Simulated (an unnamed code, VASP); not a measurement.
# HfN in two plane-wave programs, part 2 of 2

Wanted: the spread between two codes on one cell, functional and k mesh. The cell is taken from a series of runs on this material, whose earlier steps may have relaxed, scaled, displaced or heated it; both programs get it as it stands.

VASP 6.6.1 and the unnamed code.

So far: The structure; VASP: zone-centre phonons, LDA.

## 3. The unnamed code: zone-centre phonons, LDA

Level of this step: the unnamed code beside VASP: Kohn-Sham DFT, plane waves, LDA (unnamed code).

The unnamed code runs on its PAW soft_1 files.

The same cell, functional (in two slightly different forms), mesh and smearing now go to the unnamed code, which takes its cutoff from its data sets.

File input.yaml:

```yaml
crystal:
  lattice:
    - [0.0328199603, 2.245930684, 2.2298485746]
    - [2.245930684, 0.0328199603, 2.2298485746]
    - [2.2787506443, 2.2787506443, 0.0]
  atoms:
    - { symbol: "N", position: [0.5, 0.5, 0.5] }
    - { symbol: Hf, position: [0.0, 0.0, 0.0] }
kpoints:
  mp_grid: { grid: [16, 16, 16] }
hamiltonian:
  xc: lda
  pseudopotentials: { kind: paw, paw: { folder: soft_1 }, xc_functional: pbe }
scf:
  occupations: { method: methfessel_paxton, width: 0.2 }
output:
  eigenvalues: true
phonons:
  method: dfpt
```

Command:

```
$ dft run input.yaml --threads 4 --pin off --max-ram 10240MiB --backend cpu --events-out ev --progress --plain --runs-dir out
```

Numbers of over 12 decimals in the logs are rounded to 6 here.

The program printed:

```text
zone centre: on kpoints.mp_grid the ground state, and the responses unless they are solved on pairs of k-points, stand on 1098 of the mesh's 4096 k-points, reduced under 4 symmetry operations, with k and −k counted as one. Each operation leaves every solved displacement unchanged or reverses it
Engine: dft, aarch64-unknown-linux-gnu
Pseudopotentials: kind: paw
Pseudopotential: N, paw, valence charge 5, recommended cutoff 420 eV (normal), soft_1/N.paw
Pseudopotential: Hf, paw, valence charge 26, recommended cutoff 420 eV (normal), soft_1/Hf.paw
Functional definition: SPW92
  exchange = slater_x
  correlation = pw_c
Crystal: 2 atoms, lattice volume = 22.491 Å³
Basis set: ecut = 420 eV, 435 PW (Γ), exchange–correlation on 48×48×48 points (8 copies of the dense FFT grid, shifted against one another)
Bands: 20, of which v1, the nominal top of the filled ones, is band 16 counted from 1 (15 counted from 0)
Symmetry: 8 space group operations
k-points: 1098 of 4096 (irreducible under 4 space group operations)
Non-local potential: N, projectors of the file, l = 0: 2, l = 1: 2, l = 2: 1
Non-local potential: Hf, projectors of the file, l = 0: 3, l = 1: 2, l = 2: 2, l = 3: 3
PAW form: soft (Blöchl's): semilocal exchange-correlation on the pseudo side does not see the compensation charge
PAW frozen core: N, regenerated for the run's functional, and the local potential with it (the file was generated under x = pbe(κ = 0.804, μ = 0.219515), c = pbe(β = 0.066725))
PAW frozen core: Hf, regenerated for the run's functional, and the local potential with it (the file was generated under x = pbe(κ = 0.804, μ = 0.219515), c = pbe(β = 0.066725))
PAW one-centre angular grid: N, 110 points (default); XC on 64 Gauss nodes
PAW one-centre angular grid: Hf, 590 points (default); XC on 64 Gauss nodes
Initial density: superposition of atomic densities (chi_scale 0.1, normalization cell, long waves kept (reshape's long-wave potential 0.00 eV rms))
Initial wavefunctions: pseudopotential atomic-orbital guess
Functional: x = slater, c = lda
SCF iter   1: F=—  HF=-15855.326128 eV  |F-HF|=—  |Δ(HF+E_count)|=         —  Δρ=4.62e-2  dr2=2.87e-1  ethr=3.10e-3  ⟨swp⟩=4.8  Hψ=94494  notcnv=0
preconditioner: auto → Kerker (q_TF=auto, 2.878 Å⁻¹)  [metal: Δε(μ)=0.014 eV  Ē_g=19.183 eV  σ=0.200 eV  W_gap=0.06  n_scr=14 (ndim 8)  ℏωp=42.2 eV  f_vac=0.000  D(μ)=0.55/eV (n_scr^D=0)]
SCF iter   2: F=—  HF=-15855.283999 eV  |F-HF|=—  |Δ(HF+E_count)|=   4.21e-2  S|Δr|=    0.00e0  Δρ=2.77e-2  dr2=7.69e-2  ethr=9.25e-4  ⟨swp⟩=1.2  Hψ=30970  notcnv=0
SCF iter   3: F=—  HF=-15855.269588 eV  |F-HF|=—  |Δ(HF+E_count)|=   1.44e-2  S|Δr|=    0.00e0  Δρ=7.00e-3  dr2=8.97e-3  ethr=2.48e-4  ⟨swp⟩=1.0  Hψ=21704  notcnv=0
SCF iter   4: F=—  HF=-15855.267553 eV  |F-HF|=—  |Δ(HF+E_count)|=   2.04e-3  S|Δr|=    0.00e0  Δρ=1.77e-3  dr2=5.28e-4  ethr=2.89e-5  ⟨swp⟩=3.0  Hψ=45741  notcnv=0
SCF iter   5: F=—  HF=-15855.267470 eV  |F-HF|=—  |Δ(HF+E_count)|=   8.31e-5  S|Δr|=    0.00e0  Δρ=8.60e-4  dr2=1.06e-4  ethr=1.70e-6  ⟨swp⟩=3.3  Hψ=48768  notcnv=0  defer=5
SCF iter   6: F=—  HF=-15855.267384 eV  |F-HF|=—  |Δ(HF+E_count)|=   8.60e-5  S|Δr|=    0.00e0  Δρ=3.37e-4  dr2=1.73e-5  ethr=3.41e-7  ⟨swp⟩=2.0  Hψ=37475  notcnv=0  defer=5
SCF iter   7: F=—  HF=-15855.267366 eV  |F-HF|=—  |Δ(HF+E_count)|=   1.77e-5  S|Δr|=    0.00e0  Δρ=8.11e-5  dr2=1.03e-6  ethr=5.59e-8  ⟨swp⟩=2.5  Hψ=39310  notcnv=0  defer=5
SCF iter   8: F=—  HF=-15855.267365 eV  |F-HF|=—  |Δ(HF+E_count)|=   8.89e-7  S|Δr|=    0.00e0  Δρ=1.77e-5  dr2=6.94e-8  ethr=3.32e-9  ⟨swp⟩=2.5  Hψ=34679  notcnv=0  defer=5
SCF iter   9: F=—  HF=-15855.267365 eV  |F-HF|=—  |Δ(HF+E_count)|=   1.89e-9  S|Δr|=    0.00e0  Δρ=2.60e-6  dr2=1.29e-9  ethr=2.24e-10  ⟨swp⟩=2.1  Hψ=38519  notcnv=0  defer=5
SCF iter  10: F=—  HF=-15855.267365 eV  |F-HF|=—  |Δ(HF+E_count)|=  2.91e-11  S|Δr|=    0.00e0  Δρ=4.31e-7  dr2=4.59e-11  ethr=4.17e-12  ⟨swp⟩=2.2  Hψ=39916  notcnv=0  defer=5
SCF iter  11: F=-15855.267365 eV  HF=-15855.267365 eV  |F-HF|=3.64e-12  |Δ(HF+E_count)|=  7.28e-12  S|Δr|=    0.00e0  Δρ=1.11e-7  dr2=2.61e-12  ethr=1.00e-12  ⟨swp⟩=7.8  Hψ=122296  notcnv=0
SCF 1 converged in 11 iterations: F = -15855.267365 eV  dr2 = 2.61e-12
  greatest PAW one-centre occupation: 0.998 electrons in one spin orbital (limit 2), on the Hf atom at site 1 (counted from 0), in its partial waves of l = 3
DFPT response loops at Γ: preconditioner auto → Kerker (q_TF=auto, 2.878 Å⁻¹) (partly filled bands, converged f_vac=0.000); β = 1.00, the filter's whole step (`scf.mixing.beta` (0.50) is not read by the response loops under this deck's `scf.mixing.preconditioner`; to damp them name `kerker` or `kerker_dos`, under which they read `scf.mixing.beta`, and type it under 1.00, their step now; both keys bind the ground state too); Broyden in place of MSR1
SCF converged after 11 iterations
Stability not checked: this state was not tested for a lower state beside it, because cold or Methfessel-Paxton smearing, or corrected tetrahedra, fill the levels in a way that the test cannot read (fill_not_monotonic; see scf.lower_state_search)
Free energy (F): -15855.267365 eV
Harris-Foulkes:  -15855.267365 eV  (|F-HF|=3.64e-12)
Internal energy: -15855.267340 eV  (E = F + TS)
E sigma→0 (E₀):  -15855.267359 eV
Entropy (-TS):   -0.000025 eV (-0.013 meV/atom)
Fermi energy:    22.342873 eV
--- Per-component energies (eV) ---
  E_band       = 136.756891
  E_kinetic    = 540.988366
  E_local      = -5889.265076  (includes V_loc(G=0)·N_el)
  E_nonlocal   = 111.298622
  E_hartree    = 2898.839888
  E_xc         = -325.228880
  E_vxc        = -332.647641  (∫ρ·V_xc dr)
  E_paw        = -7575.089935  (= ΣΔE_a)
  E_vpaw       = -91.298118  (= ΣTr[D̂ρ^β])
  E_aug_tail   = 0.000997  (compensation charges beyond the density's cutoff)
  E_ewald      = -5619.348454
  E_core_change = 2.537132  (= ΣΔE_core)
  E_smearing   = -0.000025  (= −TS)
  E_closure    = -0.000000  (closes the sum)
  Σ components = -15855.267365   (vs F -15855.267365, Δ=0.00e0)
--- Band table (eV; the first three rows and the last of 1098) ---
  k-point 0: bands = [... 12 lower, 19.3731, 19.4825, 19.5248, 21.6609, 21.9338, 22.1273, 24.2458, 24.2931]
  k-point 1: bands = [... 12 lower, 18.9670, 19.1921, 19.2748, 21.8358, 22.0907, 22.2679, 24.5602, 24.5861]
  k-point 2: bands = [... 12 lower, 18.0357, 18.5890, 18.7023, 22.1800, 22.4205, 22.6326, 25.3347, 25.3718]
  k-point 1097: bands = [... 12 lower, 17.0535, 18.3788, 18.6383, 18.8578, 26.5060, 27.9863, 28.0131, 28.2513]
--- Phonons (Γ-DFPT): 4 representative perturbations + reference, on 1098 of 4096 k-points (Σ response iterations 12) ---
  k mesh reduced under 4 symmetry operations, with k and −k counted as one. Each operation leaves every solved displacement unchanged or reverses it
  ASR residual: 4.296e-5 → 0.000e0 eV/Å²; symmetrization residual: 1.653e-6 eV/Å²
  ASR residual per site (eV/Å²): 4.30e-5 4.19e-5
  Γ frequencies (cm⁻¹): 0.00 0.00 0.00 496.89 502.86 518.83
  non-analytic LO–TO correction: not included (Born effective charges unavailable; polar crystals: no LO–TO splitting at Γ)
```

Elapsed: 68 s, on 4 threads of Arm Neoverse V1, shared host; peak memory 1.7 GiB.

## 4. Differences

Known differences besides the potentials themselves: the two LDA forms differ slightly; the data sets hold 31 valence electrons in the unnamed code (on its PAW soft_1 files) and 15 in VASP; the cutoff is 420 eV in the unnamed code and 600 eV in VASP; VASP's log shows a relativistic correction to its local exchange, the unnamed code's none. Total energies have different zeros and are not compared.

The two programs side by side:

| quantity | unnamed code | VASP | difference |
| --- | --- | --- | --- |
| optical mode 1 (cm⁻¹) | 496.9 | 499.8 | -0.58 % |
| optical mode 2 (cm⁻¹) | 502.9 | 505.7 | -0.55 % |
| optical mode 3 (cm⁻¹) | 518.8 | 522.0 | -0.61 % |

Modes are paired by rising frequency, not by their patterns, so a pair may set unlike modes beside each other; they are those without the splitting of longitudinal modes.

## 5. Outcome

```yaml
r_m_s_difference_of_the_optical_zone_centre_modes_each_program_s_sorted_by_frequency_zone_centre_phonons_lda: 3.0 cm⁻¹
difference_in_optical_mode_3_zone_centre_phonons_lda: -0.6 %
```

**Reading.** The r.m.s. difference of the optical zone-centre modes, each program's sorted by frequency is 3.0 cm⁻¹ (zone-centre phonons, LDA). The data sets hold unlike numbers of valence electrons (31 in the unnamed code and 15 in VASP), so part of the differences may come from the potentials. Among the rows given in per cent, the largest difference of the zone-centre phonons, LDA pair is in optical mode 3, -0.6 %. Such differences can come from data sets, numerical settings and the points named under the comparisons, not from the functional's error against experiment.

[Lines on the potential files, build, host, timing and source positions are cut from VASP's logs without a mark.]

[Logs are printed without paths, hosts, clocks, repeated set-up lines and the standing remarks that a program may print on its own settings, such as how far it seeks lower states.]

[Hosts, paths, dates, database ids (printed as entryN), source tags and the programs' standing remarks are cut or masked in the printed files.]

[VASP runs that did not converge can be left out without a line of their own.]
